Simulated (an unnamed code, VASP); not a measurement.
# Al36N37 (start site: N_i (6-fold void)): VASP beside the unnamed code, part 2 of 2

Wanted: the spread between two codes on one cell, functional and k mesh. Of the first pair: The cell is taken from a series of runs on this material, whose earlier steps may have relaxed, scaled, displaced or heated it; both programs get it as it stands.

VASP 6.6.1 and the unnamed code.

So far. Step 3 (VASP: single point, PBEsol): The run ends at a pressure of 11.46 GPa, with forces up to 0.30 eV/Å.

**4. Side by side**

Known differences besides the potentials themselves: VASP starts from the moments at which the unnamed code ended; the cutoff is 420 eV in the unnamed code and 520 eV in VASP (PREC = Accurate, projectors in real space); the unnamed code makes its cores anew for this functional, VASP keeps those of its PBE data sets; site moments are counted in spheres of each program's own size. Total energies have different zeros and are not compared.

Compared:

| quantity | unnamed code | VASP | difference |
| --- | --- | --- | --- |
| total moment, fixed by the input (μB) | 2.00 | 2.00 | 0.00 |
| moment on N73 (μB) | 0.43 | 0.43 | 0.00 |
| moment on N71 (μB) | 0.16 | 0.15 | 0.00 |
| moment on N54 (μB) | 0.07 | 0.07 | 0.00 |

Forces on 9 of the 73 atoms, those with the largest forces and the largest differences (eV/Å; atoms numbered as in POSCAR):

| atom | unnamed code x, y, z | VASP x, y, z |
| --- | --- | --- |
| Al7 | 0.237, 0.138, -0.052 | 0.242, 0.142, -0.056 |
| Al27 | -0.008, -0.284, -0.057 | -0.007, -0.288, -0.065 |
| Al31 | -0.242, 0.142, -0.064 | -0.247, 0.139, -0.068 |
| Al32 | 0.083, -0.088, 0.003 | 0.100, -0.104, -0.007 |
| Al36 | -0.024, 0.110, 0.002 | -0.030, 0.128, -0.007 |
| N40 | -0.188, 0.138, 0.130 | -0.193, 0.142, 0.136 |
| N44 | 0.014, -0.239, 0.139 | 0.015, -0.245, 0.145 |
| N64 | 0.179, 0.097, 0.120 | 0.184, 0.100, 0.126 |
| N73 | -0.045, -0.010, 0.205 | -0.055, -0.016, 0.243 |

The forces differ by 5.1 meV/Å r.m.s., which is 8.1 % of the r.m.s. force of 0.063 eV/Å (both taken over all components). The cell carries a charge of -3 e against a uniform background, so its pressure also hangs on how the neutralising background is counted, and in a defect's cell a gap may be the spacing between its levels.

**5. The unnamed code: relaxation, r2SCAN**

The two programs are compared at the cell with which this relaxation starts, whose forces are those of its first step.

The structure compared here is the start of the unnamed-code relaxation; VASP solves that cell, so the two are compared at the walk's first step.

input.yaml reads:

```yaml
crystal:
  lattice:
    - [3.10652185, 3.0e-08, 0.0]
    - [-1.55326095, 2.69032682, 0.0]
    - [0.0, 0.0, 4.97823886]
  atoms:
    - { symbol: Al, position: [0.66666667, 0.33333333, 0.49920333] }
    - { symbol: Al, position: [0.33333333, 0.66666667, 0.99920333] }
    - { symbol: "N", position: [0.66666667, 0.33333333, 0.88079667] }
    - { symbol: "N", position: [0.33333333, 0.66666667, 0.38079667] }
  supercell: [3, 3, 2]
  defects:
    - { interstitial: { symbol: "N", position: [0.768304, 0.717485, 0.095] } }
total_charge: -3
basis:
  ecutwfc: 500
  xc_grid: 2
hamiltonian:
  xc: r2scan
  pseudopotentials: { kind: paw, paw: { folder: soft_1 } }
kpoints:
  mp_grid: { grid: [1, 1, 1], shift: [0.25, 0.25, 0.25] }
scf:
  occupations: { method: fixed }
  max_iter: 80
output:
  forces: true
  charged_corrections: { epsilon: [4.49, 4.49, 4.72], static_epsilon: [8.15, 8.15, 9.65] }
relax:
  f_tol: 0.02
  max_steps: 80
  random_displacement: { amplitude: 0.05, seed: 4077 }
checkpoint:
  write: "../qm3.relax.run"
  compress: false
  write_wavefunctions: true
  write_every: 100000
```

Launch:

```sh
dft run input.yaml --threads 4 --pin off --max-ram 15073MiB --backend cpu --events-out ev --progress --plain --runs-dir out
```

Numbers of over 12 decimals in the logs are rounded to 6 here.

Log:

```text
[...]
Crystal: 73 atoms, lattice volume = 748.907 Å³
Basis set: ecut = 500 eV, 18913 PW (Γ), exchange–correlation on 144×144×150 points (8 copies of the dense FFT grid, shifted against one another)
Bands: 221, of which v1, the nominal top of the filled ones, is band 148 counted from 1 (147 counted from 0)
Symmetry: 1 space group operations
k-points: 1
[...]
SCF iter   1: F=—  HF=-33794.325236 eV  |F-HF|=—  |Δ(HF+E_count)|=         —  Δρ=1.29e-1  dr2=1.61e2  dr2_τ=1.97e1  ethr=3.10e-3  ⟨swp⟩=5.0  Hψ=696  notcnv=0  defer=68
[...]
- { symbol: N, position: [0.227629, 0.447273, 0.942533] }
    - { symbol: N, position: [0.113230, 0.556847, 0.694751] }
[...]
- { symbol: Al, position: [0.869622, 0.768022, 0.236633] }
    - { symbol: Al, position: [0.779420, 0.890153, 0.492078] }
[...]
- { symbol: N, position: [0.795431, 0.922671, 0.207909] }
    - { symbol: Al, position: [0.891016, 0.778691, 0.744591] }
    - { symbol: Al, position: [0.769792, 0.870739, 1.013365] }
    - { symbol: N, position: [0.900668, 0.783880, 0.929012] }
    - { symbol: N, position: [0.779516, 0.889718, 0.684493] }
    - { symbol: N, position: [0.668348, 0.667018, 0.109533] }
```

Wall time 2 min (4 threads of Arm Neoverse V1, shared host); peak memory 1.6 GiB.

**6. VASP: single point, r2SCAN, start cell, pair 2**

The same cell, functional and mesh now go to VASP, with its own data sets.

INCAR reads:

```
SYSTEM = Al36N37
PREC = Accurate
ENCUT = 580
EDIFF = 1E-06
NELM = 120
ISMEAR = 0
SIGMA = 0.01
LREAL = Auto
ALGO = Normal
METAGGA = R2SCAN
LASPH = .TRUE.
NELECT = 296
NBANDS = 200
LORBIT = 11
LWAVE = .FALSE.
LCHARG = .FALSE.
ISIF = 2
ISYM = 0
GGA_COMPAT = .FALSE.
EFERMI = MIDGAP
LMIXTAU = .TRUE.
NCORE = 2
```

POSCAR reads:

```
Al36N37
1.0
    9.3195655359      0.0000000860      0.0000000000
   -4.6597828424      8.0709804634      0.0000000000
    0.0000000000      0.0000000000      9.9564777190
Al N
36 37
Direct
    0.2266830651      0.1096187736      0.2495906756
    0.1060079513      0.2226112427      0.5003298496
    0.2166391835      0.1062283554      0.7486502969
    0.1054017245      0.2197107277      0.0015240612
    0.2282176973      0.4462143102      0.2501287172
    0.1081367362      0.5493720386      0.4998868215
    0.2262770991      0.4442304125      0.7527660094
    0.1067476153      0.5569341930      0.0008669010
    0.2181603562      0.7741862354      0.2461025946
    0.1058065947      0.8845026974      0.4975779728
    0.2186189224      0.7803390195      0.7495052177
    0.1128325963      0.8948804948      0.9991478192
    0.5611632003      0.1136177886      0.2474854130
    0.4406688179      0.2218558167      0.4958835985
    0.5542152147      0.1114494028      0.7544128769
    0.4500862318      0.2272254244      0.9992399201
    0.5528269284      0.4454166342      0.2456591647
    0.4493992329      0.5567535421      0.5023680202
    0.5497956889      0.4435011296      0.7499658223
    0.4385955135      0.5529132405      0.0012354049
    0.5566699156      0.7748894921      0.2458598381
    0.4449386525      0.8852146272      0.4961978663
    0.5614133766      0.7793281102      0.7506044016
    0.4466060120      0.8851891036      0.0010594390
    0.8918427064      0.1172985027      0.2493887969
    0.7729462925      0.2228781177      0.4983314521
    0.8899780909      0.1123282267      0.7545050782
    0.7833305505      0.2264153582      0.9978129094
    0.8893087665      0.4483784764      0.2460027601
    0.7720834184      0.5515795700      0.5012735569
    0.8899915801      0.4403878735      0.7471899411
    0.7813210069      0.5529640362      0.0001399371
    0.8915578438      0.7793433464      0.2450749220
    0.7838966796      0.8925286048      0.4990349138
    0.8865745374      0.7799956836      0.7461784388
    0.7748920477      0.8835412210      0.9970741943
    0.2170294005      0.1089500818      0.4431064001
    0.1096239911      0.2264923077      0.1917181009
    0.2216661098      0.1057154065      0.9389597671
    0.1121559501      0.2191492097      0.6940281689
    0.2247072775      0.4450064025      0.4358425863
    0.1156703492      0.5614416998      0.1899938968
    0.2203869042      0.4394617230      0.9374782190
    0.1096111368      0.5498305950      0.6918321112
    0.2274404346      0.7775192876      0.4400497971
    0.1102759256      0.8899772491      0.1951705266
    0.2167995503      0.7752448429      0.9428207710
    0.1075344176      0.8899185202      0.6935376340
    0.5561693775      0.1167328996      0.4408690627
    0.4441048860      0.2244462082      0.1859125338
    0.5615154902      0.1139624803      0.9417632686
    0.4450400654      0.2219152890      0.6953647862
    0.5601850202      0.4499196806      0.4419423338
    0.4461505414      0.5535829237      0.1944369339
    0.5538811283      0.4384426364      0.9404845031
    0.4475936891      0.5561402338      0.6861741866
    0.5577790199      0.7834189391      0.4423973140
    0.4392660195      0.8892039814      0.1908539399
    0.5538410096      0.7717712836      0.9406373684
    0.4478685370      0.8941331223      0.6878325039
    0.8862065443      0.1072910445      0.4365114976
    0.7797572632      0.2233743399      0.1951544567
    0.8879579182      0.1157478856      0.9390416233
    0.7761962214      0.2205809990      0.6856086251
    0.8930176088      0.4425307358      0.4400082161
    0.7813014108      0.5580920377      0.1944645541
    0.8892736791      0.4465492067      0.9450799033
    0.7762414179      0.5509824926      0.6870841469
    0.8851282885      0.7797091013      0.4421862956
    0.7790327344      0.8855761658      0.1936513147
    0.8891138609      0.7832439878      0.9406682026
    0.7809319190      0.8885652698      0.6943374148
    0.7688241258      0.7123996843      0.0949392975
```

KPOINTS reads:

```
Points of the shifted mesh
1
Reciprocal
 0.2500000000  0.2500000000  0.2500000000 1
```

Potentials, in the order of the species: Al and N (PBE family, release 64).

Launch:

```sh
mpirun -np 8 vasp_std
```

Log:

```text
[banner, memory and clock lines left out]
running    8 mpi-ranks, on    1 nodes
[...]
[... a notice as in an earlier step ...]

 LDA part: xc-table for (None), standard interpolation
 POSCAR, INCAR and KPOINTS ok, starting setup
[...]
entering main loop
       N       E                     dE             d eps       ncg     rms          rms(c)
DAV:   1     0.125796437170E+04    0.12580E+04   -0.15335E+05   400   0.152E+03
DAV:   2    -0.675797752299E+03   -0.19338E+04   -0.18594E+04   504   0.307E+02
DAV:   3    -0.825214417016E+03   -0.14942E+03   -0.14796E+03   480   0.920E+01
DAV:   4    -0.827800207882E+03   -0.25858E+01   -0.25759E+01   480   0.125E+01
DAV:   5    -0.827847296674E+03   -0.47089E-01   -0.47039E-01   488   0.160E+00BRMIX: very serious problems
 the old and the new charge density differ
 old charge density:   293.00000 new  296.00000
    0.558E+01
DAV:   6    -0.687076345001E+03    0.14077E+03   -0.37980E+02   464   0.368E+01    0.265E+01
DAV:   7    -0.663937813575E+03    0.23139E+02   -0.37253E+01   504   0.162E+01    0.173E+01
DAV:   8    -0.651111685128E+03    0.12826E+02   -0.10425E+01   488   0.887E+00    0.100E+01
DAV:   9    -0.650901675022E+03    0.21001E+00   -0.11268E+01   472   0.542E+00    0.746E+00
[...]
DAV:  22    -0.657371126333E+03    0.16245E-04   -0.60569E-05   432   0.169E-02    0.445E-02
DAV:  23    -0.657371125607E+03    0.72588E-06   -0.32327E-05   368   0.744E-03    0.220E-02
DAV:  24    -0.657371124943E+03    0.66347E-06   -0.69969E-06   344   0.405E-03
   1 F= -.65737112E+03 E0= -.65737112E+03  d E =-.916870E-19
```

OUTCAR, selected parts (step 6):

```text
  FREE ENERGIE OF THE ION-ELECTRON SYSTEM (eV)
  ---------------------------------------------------
  free  energy   TOTEN  =      -657.3711249433 eV

  energy  without entropy=     -657.3711249433  energy(sigma->0) =     -657.37112494
```

The run ends at a pressure of 12.48 GPa, with forces up to 10 eV/Å.

**7. Side by side**

What differs besides the data sets and the points named for the pairs above, as far as they apply: VASP keeps PBE cores, the unnamed code makes them for the functional; fixed occupations in the unnamed code, narrow Gaussian smearing in VASP; the cutoff is 500 eV in the unnamed code and 580 eV in VASP (PREC = Accurate, projectors in real space). Total energies have different zeros and are not compared.

Forces on 9 of the 73 atoms, those with the largest forces and the largest differences (eV/Å; atoms numbered as in POSCAR):

| atom | unnamed code x, y, z | VASP x, y, z |
| --- | --- | --- |
| Al17 | 2.576, 0.625, 0.509 | 2.581, 0.616, 0.526 |
| Al20 | 2.260, 0.172, 0.509 | 2.263, 0.171, 0.515 |
| Al32 | -2.260, 1.412, 0.612 | -2.260, 1.363, 0.585 |
| Al33 | -1.028, -0.348, 0.296 | -0.990, -0.322, 0.365 |
| Al36 | -0.220, -0.020, 1.577 | -0.269, 0.027, 1.547 |
| N66 | 2.992, -7.050, 4.958 | 2.976, -7.049, 4.975 |
| N70 | -4.669, 8.180, 4.216 | -4.677, 8.193, 4.223 |
| N71 | 4.142, 1.886, -6.246 | 4.144, 1.874, -6.238 |
| N73 | -2.308, -3.351, -4.623 | -2.299, -3.366, -4.647 |

The forces differ by 11 meV/Å r.m.s., which is 0.8 % of the r.m.s. force of 1.400 eV/Å (both taken over all components). VASP's last cycles still show a density residual of 2e-03, so its state may not be settled. The cell carries a charge of -3 e against a uniform background, so its pressure also hangs on how the neutralising background is counted, and in a defect's cell a gap may be the spacing between its levels.

**8. The unnamed code: relaxation, r2SCAN**

This run makes the geometry at which the two programs are then compared.

The structure compared here is the end of the unnamed-code relaxation.

This is the run of step 5 again, met here at its other cell.

**9. VASP: single point, r2SCAN, relaxed atoms in a fixed cell, pair 3**

The same cell, functional and mesh now go to VASP, with its own data sets.

INCAR is that of step 6.

POSCAR reads:

```
Al36N37
1.0
    9.3195655449      0.0000000930      0.0000000000
   -4.6597828449      8.0709804630      0.0000000000
    0.0000000000      0.0000000000      9.9564777200
Al N
36 37
Direct
    0.2228662055      0.1125093286      0.2460472833
    0.1129397852      0.2224622721      0.5059115379
    0.2245109294      0.1108945153      0.7493928823
    0.1117442214      0.2236387174      0.0004408953
    0.2082294415      0.4370992894      0.2583330033
    0.1129315429      0.5568172970      0.5058813027
    0.2276582276      0.4469916644      0.7540868458
    0.1117589241      0.5544391791      0.0005360230
    0.2226277224      0.7765603545      0.2460725485
    0.1106213163      0.8885364734      0.4934396609
    0.2244542386      0.7799591776      0.7494183699
    0.1119072733      0.8891591726      0.9979066833
    0.5588290977      0.1127090559      0.2460602416
    0.4468872180      0.2247829535      0.4933959030
    0.5554547074      0.1109694254      0.7494127324
    0.4462430785      0.2234244986      0.9979173524
    0.5674296365      0.4658264444      0.2366120027
    0.4452472437      0.5559381680      0.4921049259
    0.5567473646      0.4443299221      0.7446153817
    0.4646425454      0.5655319850      0.0133499507
    0.5668863308      0.7683808621      0.2369325739
    0.4467029208      0.8887237590      0.4936052050
    0.5566319051      0.7786890353      0.7447175122
    0.4461256366      0.8892354362      0.9979725210
    0.8981986124      0.1271260981      0.2583293112
    0.7786258832      0.2225182673      0.5058805757
    0.8884016093      0.1077702435      0.7540808792
    0.7809949154      0.2237252712      0.0005481989
    0.8982070243      0.4372675112      0.2583630033
    0.7795788383      0.5558536181      0.4921370404
    0.8885017010      0.4469395851      0.7540353758
    0.7700639627      0.5653795334      0.0131188021
    0.8696220058      0.7680216987      0.2366334085
    0.7794200729      0.8901533616      0.4920783031
    0.8910156253      0.7786905440      0.7445908706
    0.7697916769      0.8707385618      0.0133649455
    0.2227553112      0.1126769694      0.4379521799
    0.1118121562      0.2234558332      0.1913057338
    0.2238443281      0.1116641363      0.9394634132
    0.1131569607      0.2221892871      0.6947458994
    0.2168021909      0.4417318260      0.4483437966
    0.1119240750      0.5541224043      0.1913107671
    0.2276287302      0.4472730175      0.9425331291
    0.1132298556      0.5568470344      0.6947513378
    0.2226202804      0.7768906986      0.4380135566
    0.1097132279      0.8877500999      0.1882014713
    0.2237421660      0.7790292464      0.9394894186
    0.1148226981      0.8903849624      0.6842580389
    0.5586404913      0.1128220133      0.4379792530
    0.4474506805      0.2253752119      0.1882128942
    0.5565396293      0.1117067412      0.9394989300
    0.4449584685      0.2204861869      0.6842086677
    0.5573760930      0.4462076483      0.4361729373
    0.4125927015      0.5397271517      0.2077717992
    0.5517033818      0.4347529203      0.9290464641
    0.4456575837      0.5557657774      0.6844900878
    0.5570507016      0.7782993039      0.4366065891
    0.4471302082      0.8880980578      0.1882157631
    0.5517431653      0.7836149186      0.9293923426
    0.4449062280      0.8904293524      0.6844086152
    0.8937078807      0.1186503791      0.4483369044
    0.7812453282      0.2235139226      0.1912909451
    0.8882138409      0.1079162321      0.9425506768
    0.7784991763      0.2221506098      0.6947481889
    0.8935444883      0.4419409160      0.4482879467
    0.7961102260      0.5393150576      0.2070817374
    0.8884296961      0.4472125448      0.9424934200
    0.7796807383      0.5556693534      0.6843459678
    0.8892160370      0.7780908388      0.4362179646
    0.7954310445      0.9226714348      0.2079085236
    0.9006675597      0.7838799467      0.9290115356
    0.7795159945      0.8897179610      0.6844932061
    0.6683483472      0.6670184512      0.1095334744
```

KPOINTS is that of step 6.

Launch:

```sh
mpirun -np 8 vasp_std
```

Log:

```text
[... set-up lines as in an earlier step ...]
 entering main loop
       N       E                     dE             d eps       ncg     rms          rms(c)
DAV:   1     0.124802422764E+04    0.12480E+04   -0.15329E+05   400   0.152E+03
DAV:   2    -0.683413361815E+03   -0.19314E+04   -0.18566E+04   496   0.307E+02
DAV:   3    -0.833248722976E+03   -0.14984E+03   -0.14868E+03   480   0.933E+01
DAV:   4    -0.835616518213E+03   -0.23678E+01   -0.23598E+01   480   0.122E+01
DAV:   5    -0.835661326364E+03   -0.44808E-01   -0.44758E-01   488   0.158E+00BRMIX: very serious problems
 the old and the new charge density differ
 old charge density:   293.00000 new  296.00000
    0.548E+01
DAV:   6    -0.697918733809E+03    0.13774E+03   -0.31488E+02   464   0.344E+01    0.242E+01
DAV:   7    -0.670473901395E+03    0.27445E+02   -0.15912E+01   472   0.112E+01    0.136E+01
DAV:   8    -0.697653770709E+03   -0.27180E+02   -0.10346E+01   416   0.102E+01    0.797E+00
DAV:   9    -0.662392482159E+03    0.35261E+02   -0.96318E+00   416   0.858E+00    0.222E+00
[...]
DAV:  22    -0.670037140551E+03   -0.21033E-05   -0.38545E-06   432   0.572E-03    0.163E-02
DAV:  23    -0.670037145483E+03   -0.49322E-05   -0.36440E-06   352   0.695E-03    0.995E-03
DAV:  24    -0.670037146208E+03   -0.72518E-06   -0.10292E-06   272   0.389E-03
   1 F= -.67003715E+03 E0= -.67003715E+03  d E =0.000000E+00
```

OUTCAR, selected parts (step 9):

```text
  FREE ENERGIE OF THE ION-ELECTRON SYSTEM (eV)
  ---------------------------------------------------
  free  energy   TOTEN  =      -670.0371462080 eV

  energy  without entropy=     -670.0371462080  energy(sigma->0) =     -670.03714621
```

The run ends at a pressure of 9.29 GPa, with forces up to 0.037 eV/Å.

**10. Differences**

Compared:

| quantity | unnamed code | VASP | difference |
| --- | --- | --- | --- |
| gap on the k mesh (eV) | 3.740 | 3.729 | +0.011 |

The largest component of a force difference here is 32 meV/Å. A gap on the mesh is an upper bound, since the band edges may lie between its points. The cell carries a charge of -3 e against a uniform background, so its pressure also hangs on how the neutralising background is counted, and in a defect's cell a gap may be the spacing between its levels.

**11. Results**

```
r.m.s. force difference (single point, PBEsol)                                                : 5.1 meV/Å
r.m.s. force difference (single point, r2SCAN, start cell, pair 2)                            : 0.82 % of the r.m.s. force
difference in gap on the k mesh (single point, r2SCAN, relaxed atoms in a fixed cell, pair 3) : 0.011 eV
r.m.s. force difference (single point, r2SCAN, relaxed atoms in a fixed cell, pair 3)         : 6.9 meV/Å
```

**Reading.** The r.m.s. force difference is 6.9 meV/Å (single point, r2SCAN, relaxed atoms in a fixed cell, pair 3), within the 12 meV/Å picked in this series as the mark of a large difference. Such differences can come from data sets, numerical settings and the points named under the comparisons, not from the functional's error against experiment.

[Lines on the potential files, build, host, timing and source positions are cut from VASP's logs without a mark.]

[Logs are printed without paths, hosts, clocks, repeated set-up lines and the standing remarks that a program may print on its own settings, such as how far it seeks lower states.]

[Hosts, paths, dates, database ids (printed as entryN), source tags and the programs' standing remarks are cut or masked in the printed files.]

[VASP runs that did not converge can be left out without a line of their own.]
